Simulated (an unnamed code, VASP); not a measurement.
# Al2O3 (amorphous Al2O3): VASP beside the unnamed code

Aim: how closely do two programs agree when they are given the same cell, functional and k mesh? Of the first pair: The structure shown is the start of the unnamed-code relaxation below; VASP solves that cell, so the two are compared at the walk's first step.

Main program and level: unnamed code; plane waves, with VASP 6.6.1 beside it; RPBE.

### Step 1. The structure

The cell holds 155 atoms: 62 Al and 93 O. Cell: a = 12.051 Å, b = 12.051 Å, c = 12.051 Å, α = 90.0°, β = 90.0°, γ = 90.0°. As first built, before any earlier steps moved the atoms or strained the cell (in the runner's words): 155 atoms (62 Al, 93 O) placed at random at 3 g/cm^3, melted at 5000 K for 10 ps at fixed volume with the Morse and Coulomb pair potential with partial charges (Pedone, Malavasi, Menziani, Cormack and Segre, J. Phys. Chem. B 110, 11780 (2006)). Quenched from 5000 K to 300 K at 20 K/ps and fixed volume, held 5 ps, then minimised at fixed cell.

### Step 2. The unnamed code: relaxation, RPBE

The unnamed code runs on its default PAW (the set named soft_2) files.

The two programs are compared at the cell with which this relaxation starts, whose forces are those of its first step.

Input file input.yaml:

```yaml
crystal:
  lattice:
    - [12.051, 0.0, 0.0]
    - [0.0, 12.051, 0.0]
    - [0.0, 0.0, 12.051]
  atoms:
    - { symbol: Al, position: [0.34765, 0.75164, 0.57978] }
    - { symbol: Al, position: [0.82014, 0.85565, 0.52711] }
    - { symbol: Al, position: [0.44798, 0.136, 0.71486] }
    - { symbol: Al, position: [0.8085, 0.32935, 0.6335] }
    - { symbol: Al, position: [0.97329, 0.68716, 0.40387] }
    - { symbol: Al, position: [0.5418, 0.5461, 0.92402] }
    - { symbol: Al, position: [0.66475, 0.38447, 0.47342] }
    - { symbol: Al, position: [0.84874, 0.93052, 0.05289] }
    - { symbol: Al, position: [0.20078, 0.11652, 0.81684] }
    - { symbol: Al, position: [0.77646, 0.8539, 0.81051] }
    - { symbol: Al, position: [0.80758, 0.29725, 0.91324] }
    - { symbol: Al, position: [0.16615, 0.51759, 0.94178] }
    - { symbol: Al, position: [0.27568, 0.50384, 0.5597] }
    - { symbol: Al, position: [0.31887, 0.88774, 0.16501] }
    - { symbol: Al, position: [0.15752, 0.392, 0.37818] }
    - { symbol: Al, position: [0.76263, 0.87261, 0.29829] }
    - { symbol: Al, position: [0.40898, 0.74938, 0.82111] }
    - { symbol: Al, position: [0.42108, 0.345, 0.34861] }
    - { symbol: Al, position: [0.37108, 0.66132, 0.05609] }
    - { symbol: Al, position: [0.58823, 0.89571, 0.92019] }
    - { symbol: Al, position: [0.26325, 0.37006, 0.77153] }
    - { symbol: Al, position: [0.54387, 0.9467, 0.168] }
    - { symbol: Al, position: [0.97527, 0.7506, 0.67304] }
    - { symbol: Al, position: [0.85048, 0.07997, 0.84712] }
    - { symbol: Al, position: [0.41022, 0.60069, 0.34502] }
    - { symbol: Al, position: [0.05195, 0.17379, 0.43789] }
    - { symbol: Al, position: [0.01344, 0.49125, 0.57885] }
    - { symbol: Al, position: [0.3921, 0.01372, 0.93452] }
    - { symbol: Al, position: [0.22298, 0.82413, 0.93332] }
    - { symbol: Al, position: [0.66198, 0.64957, 0.4424] }
[... 119 atom lines left out ...]
    - { symbol: O, position: [0.53607, 0.67691, 0.37041] }
    - { symbol: O, position: [0.25674, 0.57088, 0.04873] }
    - { symbol: O, position: [0.54535, 0.3147, 0.43002] }
    - { symbol: O, position: [0.37416, 0.52884, 0.46161] }
    - { symbol: O, position: [0.5103, 0.84746, 0.51585] }
    - { symbol: O, position: [0.52297, 0.01286, 0.66818] }
kpoints:
  mp_grid: { grid: [1, 1, 1] }
hamiltonian:
  xc: rpbe
scf:
  occupations: { method: fixed }
output:
  forces: true
relax:
  f_tol: 0.05
  max_steps: 120
```

Launch:

```console
$ dft run input.yaml --threads 4 --pin off --max-ram 8192MiB --backend cpu --events-out ev --progress --plain --runs-dir out
```

Numbers of over 12 decimals in the logs are rounded to 6 here.

What it wrote:

```text
Engine: dft, aarch64-unknown-linux-gnu
Pseudopotentials: kind: paw
Pseudopotential: Al, paw, valence charge 3, recommended cutoff 420 eV (normal), Al.paw
Pseudopotential: O, paw, valence charge 6, recommended cutoff 420 eV (normal), O.paw
Functional definition: RPBE
  parameter kappa = 0.804
  parameter beta = 0.066725
  exchange = rpbe_x(kappa = kappa, mu = beta*pi^2/3)
  correlation = pbe_c(beta = beta)
Crystal: 155 atoms, lattice volume = 1750.126 Å³
Basis set: ecut = 420 eV, 34265 PW (Γ), exchange–correlation on 162×162×162 points (8 copies of the dense FFT grid, shifted against one another)
Bands: 527, of which v1, the nominal top of the filled ones, is band 372 counted from 1 (371 counted from 0)
Symmetry: 1 space group operations
Space group: P1 (ITA 1), of the structure as read, at distance tolerance 1.2e-4 Å
k-points: 1
Non-local potential: Al, projectors of the file, l = 0: 2, l = 1: 2, l = 2: 1
Non-local potential: O, projectors of the file, l = 0: 2, l = 1: 2, l = 2: 1
PAW form: soft (Blöchl's): semilocal exchange-correlation on the pseudo side does not see the compensation charge
PAW frozen core: Al, regenerated for the run's functional, and the local potential with it (the file was generated under x = pbe(κ = 0.804, μ = 0.219515), c = pbe(β = 0.066725))
PAW frozen core: O, regenerated for the run's functional, and the local potential with it (the file was generated under x = pbe(κ = 0.804, μ = 0.219515), c = pbe(β = 0.066725))
PAW one-centre angular grid: Al, 110 points (default); XC on 64 Gauss nodes
PAW one-centre angular grid: O, 110 points (default); XC on 64 Gauss nodes
Initial density: superposition of atomic densities (neutral atoms: chi_scale 0, normalization atom), corrected by the library's trained network
Initial wavefunctions: pseudopotential atomic-orbital guess
Functional: x = rpbe, c = pbe(β = 0.066725)
SCF iter   1: F=—  HF=-86643.601534 eV  |F-HF|=—  |Δ(HF+E_count)|=         —  Δρ=4.80e-3  dr2=5.00e-1  ethr=1.77e-3  ⟨swp⟩=5.0  Hψ=1688  notcnv=0  defer=151
preconditioner: auto → Resta (q_TF=auto, 2.366 Å⁻¹)  ε∞=3.3  [insulator: Δε(μ)=3.415 eV  Ē_g=15.856 eV  n_scr=388 (ndim 8)  ℏωp=24.2 eV  f_vac=0.046  ε∞_Penn≈3.3]
SCF iter   2: F=—  HF=-86643.511582 eV  |F-HF|=—  |Δ(HF+E_count)|=   9.00e-2  Δρ=2.40e-3  dr2=6.67e-2  ethr=6.73e-5  ⟨swp⟩=2.0  Hψ=762  notcnv=0  defer=153
SCF iter   3: F=—  HF=-86643.514862 eV  |F-HF|=—  |Δ(HF+E_count)|=   3.28e-3  Δρ=9.81e-4  dr2=2.08e-2  ethr=8.96e-6  ⟨swp⟩=4.0  Hψ=679  notcnv=0  defer=114
automatic band count: iteration 3 solves 488 bands in place of 527: the levels show a gap, and the empty bands left out lie too high to hold charge; the band table lists the bands solved (type scf.n_extra_bands for more)
SCF iter   4: F=—  HF=-86643.522829 eV  |F-HF|=—  |Δ(HF+E_count)|=   7.97e-3  Δρ=2.75e-4  dr2=1.26e-3  ethr=2.80e-6  ⟨swp⟩=2.0  Hψ=783  notcnv=0  defer=114
SCF iter   5: F=—  HF=-86643.523463 eV  |F-HF|=—  |Δ(HF+E_count)|=   6.34e-4  Δρ=1.63e-4  dr2=4.02e-4  ethr=1.70e-7  ⟨swp⟩=2.0  Hψ=749  notcnv=0  defer=114
SCF iter   6: F=—  HF=-86643.523672 eV  |F-HF|=—  |Δ(HF+E_count)|=   2.09e-4  Δρ=3.13e-5  dr2=2.05e-5  ethr=5.41e-8  ⟨swp⟩=2.0  Hψ=679  notcnv=0  defer=114
SCF iter   7: F=-86643.523706 eV  HF=-86643.523708 eV  |F-HF|=2.28e-6  |Δ(HF+E_count)|=   3.56e-5  Δρ=2.38e-5  dr2=7.95e-6  ethr=2.75e-9  ⟨swp⟩=4.0  Hψ=1260  notcnv=0
SCF 1 converged in 7 iterations: F = -86643.523706 eV  dr2 = 7.95e-6
  greatest PAW one-centre occupation: 0.867 electrons in one spin orbital (limit 2), on the O atom at site 62 (counted from 0), in its partial waves of l = 0
relax step   1: F+E_penalty+E_count = -86643.52370555 eV  Δ(F+E_penalty+E_count) = +0.000e0 eV  max|allowed force component| = 1.542e0 eV/Å  Δτ_max = 0.0000 Å  (7 SCF iters, dr2 threshold 6.25e-5 eV, accepted)
Initial density: handed on by an earlier stage of this run
Initial wavefunctions: those handed on with the density
iter 1 solved again at ethr=6.50e-5 eV; its pass at ethr=3.10e-3 eV (dr2=4.83e-1 eV) is discarded
SCF iter   1: F=—  HF=-86645.377172 eV  |F-HF|=—  |Δ(HF+E_count)|=         —  Δρ=5.04e-3  dr2=5.00e-1  ethr=6.50e-5  ⟨swp⟩=2.0  Hψ=1275  notcnv=0  defer=114
automatic band count: iteration 1 solves 488 bands in place of 527: the levels show a gap, and the empty bands left out lie too high to hold charge; the band table lists the bands solved (type scf.n_extra_bands for more)
preconditioner: auto → Resta (q_TF=auto, 2.366 Å⁻¹)  ε∞=3.6  [insulator: Δε(μ)=3.452 eV  Ē_g=15.051 eV  n_scr=388 (ndim 8)  ℏωp=24.2 eV  f_vac=0.048  ε∞_Penn≈3.6]
SCF iter   2: F=—  HF=-86645.257880 eV  |F-HF|=—  |Δ(HF+E_count)|=   1.19e-1  Δρ=2.60e-3  dr2=1.34e-1  ethr=6.50e-5  ⟨swp⟩=3.0  Hψ=675  notcnv=0  defer=114
[...]
- { symbol: Al, position: [0.162986, 0.910259, 0.629373] }
    - { symbol: Al, position: [0.529957, 0.163026, 0.380829] }
    - { symbol: Al, position: [0.613199, 0.162567, 1.017826] }
    - { symbol: Al, position: [0.177426, 0.576657, 0.179655] }
    - { symbol: Al, position: [0.673694, 0.033748, 0.652504] }
    - { symbol: Al, position: [0.901318, 0.684761, 0.153127] }
    - { symbol: Al, position: [0.591058, 0.794855, 0.641779] }
    - { symbol: Al, position: [0.224263, 0.739858, 0.343812] }
    - { symbol: Al, position: [0.636872, 0.716368, 0.096407] }
    - { symbol: Al, position: [0.609908, 0.338840, 0.772992] }
    - { symbol: Al, position: [0.985196, 0.732458, 0.937960] }
    - { symbol: Al, position: [0.945912, 0.272101, 0.252943] }
    - { symbol: Al, position: [0.730781, 0.118572, 0.221125] }
    - { symbol: Al, position: [0.981516, 0.032688, 0.634776] }
    - { symbol: O, position: [0.524910, 0.258741, 0.695955] }
    - { symbol: O, position: [0.305174, 0.366618, 0.634497] }
    - { symbol: O, position: [0.749943, 0.762917, 0.410605] }
    - { symbol: O, position: [0.644677, 0.815211, 0.785027] }
    - { symbol: O, position: [0.296117, 0.645475, 0.246891] }
    - { symbol: O, position: [0.125413, 0.021812, 0.721049] }
    - { symbol: O, position: [0.790794, 0.308688, 0.470046] }
    - { symbol: O, position: [0.304091, 0.895280, 0.591040] }
    - { symbol: O, position: [0.752255, 0.885457, 0.946606] }
    - { symbol: O, position: [0.064503, 0.951227, 0.523828] }
    - { symbol: O, position: [0.789223, 0.419619, 0.995455] }
    - { symbol: O, position: [0.857339, 0.166928, 0.298320] }
    - { symbol: O, position: [0.067231, 0.069351, 0.333015] }
    - { symbol: O, position: [0.140110, 0.455382, 0.514566] }
    - { symbol: O, position: [0.456537, 0.212354, 0.052223] }
    - { symbol: O, position: [0.897591, 0.626090, 0.013432] }
    - { symbol: O, position: [0.111215, 0.786512, 0.686467] }
    - { symbol: O, position: [0.090486, 0.978882, 0.121546] }
    - { symbol: O, position: [0.691771, 0.897214, 0.590709] }
    - { symbol: O, position: [0.684290, 0.416544, 0.619429] }
    - { symbol: O, position: [0.758814, 0.747051, 0.175664] }
    - { symbol: O, position: [0.801182, 0.980338, 0.182344] }
    - { symbol: O, position: [0.901051, 0.761926, 0.812533] }
    - { symbol: O, position: [0.756904, 0.298557, 0.770590] }
[...]
- { symbol: O, position: [0.929676, 0.011277, 0.953878] }
    - { symbol: O, position: [0.705780, 0.510021, 0.409506] }
    - { symbol: O, position: [0.538436, 0.675628, 0.370921] }
    - { symbol: O, position: [0.254715, 0.567525, 0.048851] }
    - { symbol: O, position: [0.538733, 0.310950, 0.440912] }
    - { symbol: O, position: [0.378892, 0.498547, 0.456840] }
    - { symbol: O, position: [0.495484, 0.844997, 0.520517] }
    - { symbol: O, position: [0.524391, 0.024859, 0.663123] }
```

Run time: 2.9 min. Hardware: 4 threads of Arm Neoverse V1, shared host; peak memory 2.2 GiB.

The column dr2 measures how far the density is from self-consistency, as an energy; F and HF (Harris–Foulkes) agree once it is small.

### Step 3. VASP: single point, RPBE, start cell, pair 1

The same cell, functional and mesh now go to VASP, with its own data sets.

Lines of VASP's logs that name or quote its potential files are left out.

Input file INCAR:

```
SYSTEM = Al2O3
PREC = Accurate
ENCUT = 520
EDIFF = 1E-06
NELM = 120
ISMEAR = 0
SIGMA = 0.01
LREAL = Auto
ALGO = Normal
GGA = RP
NBANDS = 480
LORBIT = 11
LWAVE = .FALSE.
LCHARG = .FALSE.
ISIF = 2
LASPH = .TRUE.
GGA_COMPAT = .FALSE.
EFERMI = MIDGAP
```

Input file POSCAR:

```
Al2O3
1.0
   12.0510000000      0.0000000000      0.0000000000
    0.0000000000     12.0510000000      0.0000000000
    0.0000000000      0.0000000000     12.0510000000
Al O
62 93
Direct
    0.3476474981      0.7516388681      0.5797776118
    0.8201394075      0.8556468343      0.5271097834
    0.4479794208      0.1359970127      0.7148618372
    0.8084972201      0.3293502614      0.6334992947
    0.9732885238      0.6871628910      0.4038668990
    0.5417973612      0.5461040578      0.9240229027
    0.6647498133      0.3844660194      0.4734212928
    0.8487428429      0.9305202888      0.0528918762
    0.2007800183      0.1165214505      0.8168367770
    0.7764583852      0.8538959422      0.8105136503
    0.8075761348      0.2972533400      0.9132437142
    0.1661521865      0.5175919011      0.9417807651
    0.2756783669      0.5038420048      0.5596962908
    0.3188698033      0.8877437557      0.1650070534
    0.1575221973      0.3920006638      0.3781760850
    0.7626338063      0.8726080823      0.2982905983
    0.4089785080      0.7493817940      0.8211102813
    0.4210770890      0.3450004149      0.3486100739
    0.3710812381      0.6613227118      0.0560866318
    0.5882333416      0.8957098996      0.9201891959
    0.2632478632      0.3700605759      0.7715293337
    0.5438718779      0.9467015185      0.1680026554
    0.9752717617      0.7506016098      0.6730395818
    0.8504771388      0.0799684673      0.8471164219
    0.4102232180      0.6006887395      0.3450170110
    0.0519458966      0.1737864078      0.4378889719
    0.0134428678      0.4912538379      0.5788482284
    0.3921002406      0.0137167040      0.9345199569
    0.2229773463      0.8241307775      0.9333167372
    0.6619782591      0.6495726496      0.4424031201
[... 119 atom lines left out ...]
    0.5360716953      0.6769064808      0.3704090947
    0.2567421791      0.5708820845      0.0487262468
    0.5453489337      0.3146958759      0.4300224048
    0.3741598208      0.5288440793      0.4616131441
    0.5102979006      0.8474566426      0.5158493071
    0.5229690482      0.0128620032      0.6681769148
```

Input file KPOINTS:

```
Automatic mesh
0
Gamma
1 1 1
0 0 0
```

The projector-augmented-wave data sets are Al and O (PBE family, release 64).

Launch:

```console
$ export OMP_NUM_THREADS=3
$ mpirun -np 1 vasp_gam
```

What it wrote:

```text
[banner, memory and clock lines left out]
running    1 mpi-ranks, on    1 nodes
[...]
Offloading initialized ...    1 GPUs detected
[...]
|                                                                             |
|               ----> ADVICE to this user running VASP <----                  |
|                                                                             |
|     You enforced a specific xc type in the INCAR file but a different       |
|     [... a line on the potential file left out ...]
|     I HOPE YOU KNOW WHAT YOU ARE DOING!                                     |
|                                                                             |

 LDA part: xc-table for (Slater+PW92), standard interpolation
 POSCAR, INCAR and KPOINTS ok, starting setup
[...]
entering main loop
       N       E                     dE             d eps       ncg     rms          rms(c)
DAV:   1     0.649419609271E+04    0.64942E+04   -0.43533E+05   968   0.153E+03
DAV:   2    -0.660061732873E+03   -0.71543E+04   -0.69101E+04  1192   0.364E+02
DAV:   3    -0.123686784916E+04   -0.57681E+03   -0.57280E+03  1128   0.108E+02
DAV:   4    -0.124757731584E+04   -0.10709E+02   -0.10668E+02  1144   0.163E+01
[...]
DAV:  16    -0.108069463745E+04   -0.27705E-05   -0.16614E-04  1088   0.347E-02    0.155E-02
DAV:  17    -0.108069463730E+04    0.15610E-06   -0.75384E-05  1144   0.179E-02    0.972E-03
DAV:  18    -0.108069463772E+04   -0.42263E-06   -0.84823E-06  1104   0.505E-03
   1 F= -.10806946E+04 E0= -.10806946E+04  d E =0.000000E+00
```

(Part 1 of 2 ends here.)

[Lines on the potential files, build, host, timing and source positions are cut from VASP's logs without a mark.]

[Logs are printed without paths, hosts, clocks, repeated set-up lines and the standing remarks that a program may print on its own settings, such as how far it seeks lower states.]

[Hosts, paths, dates, database ids (printed as entryN), source tags and the programs' standing remarks are cut or masked in the printed files.]

[VASP runs that did not converge can be left out without a line of their own.]
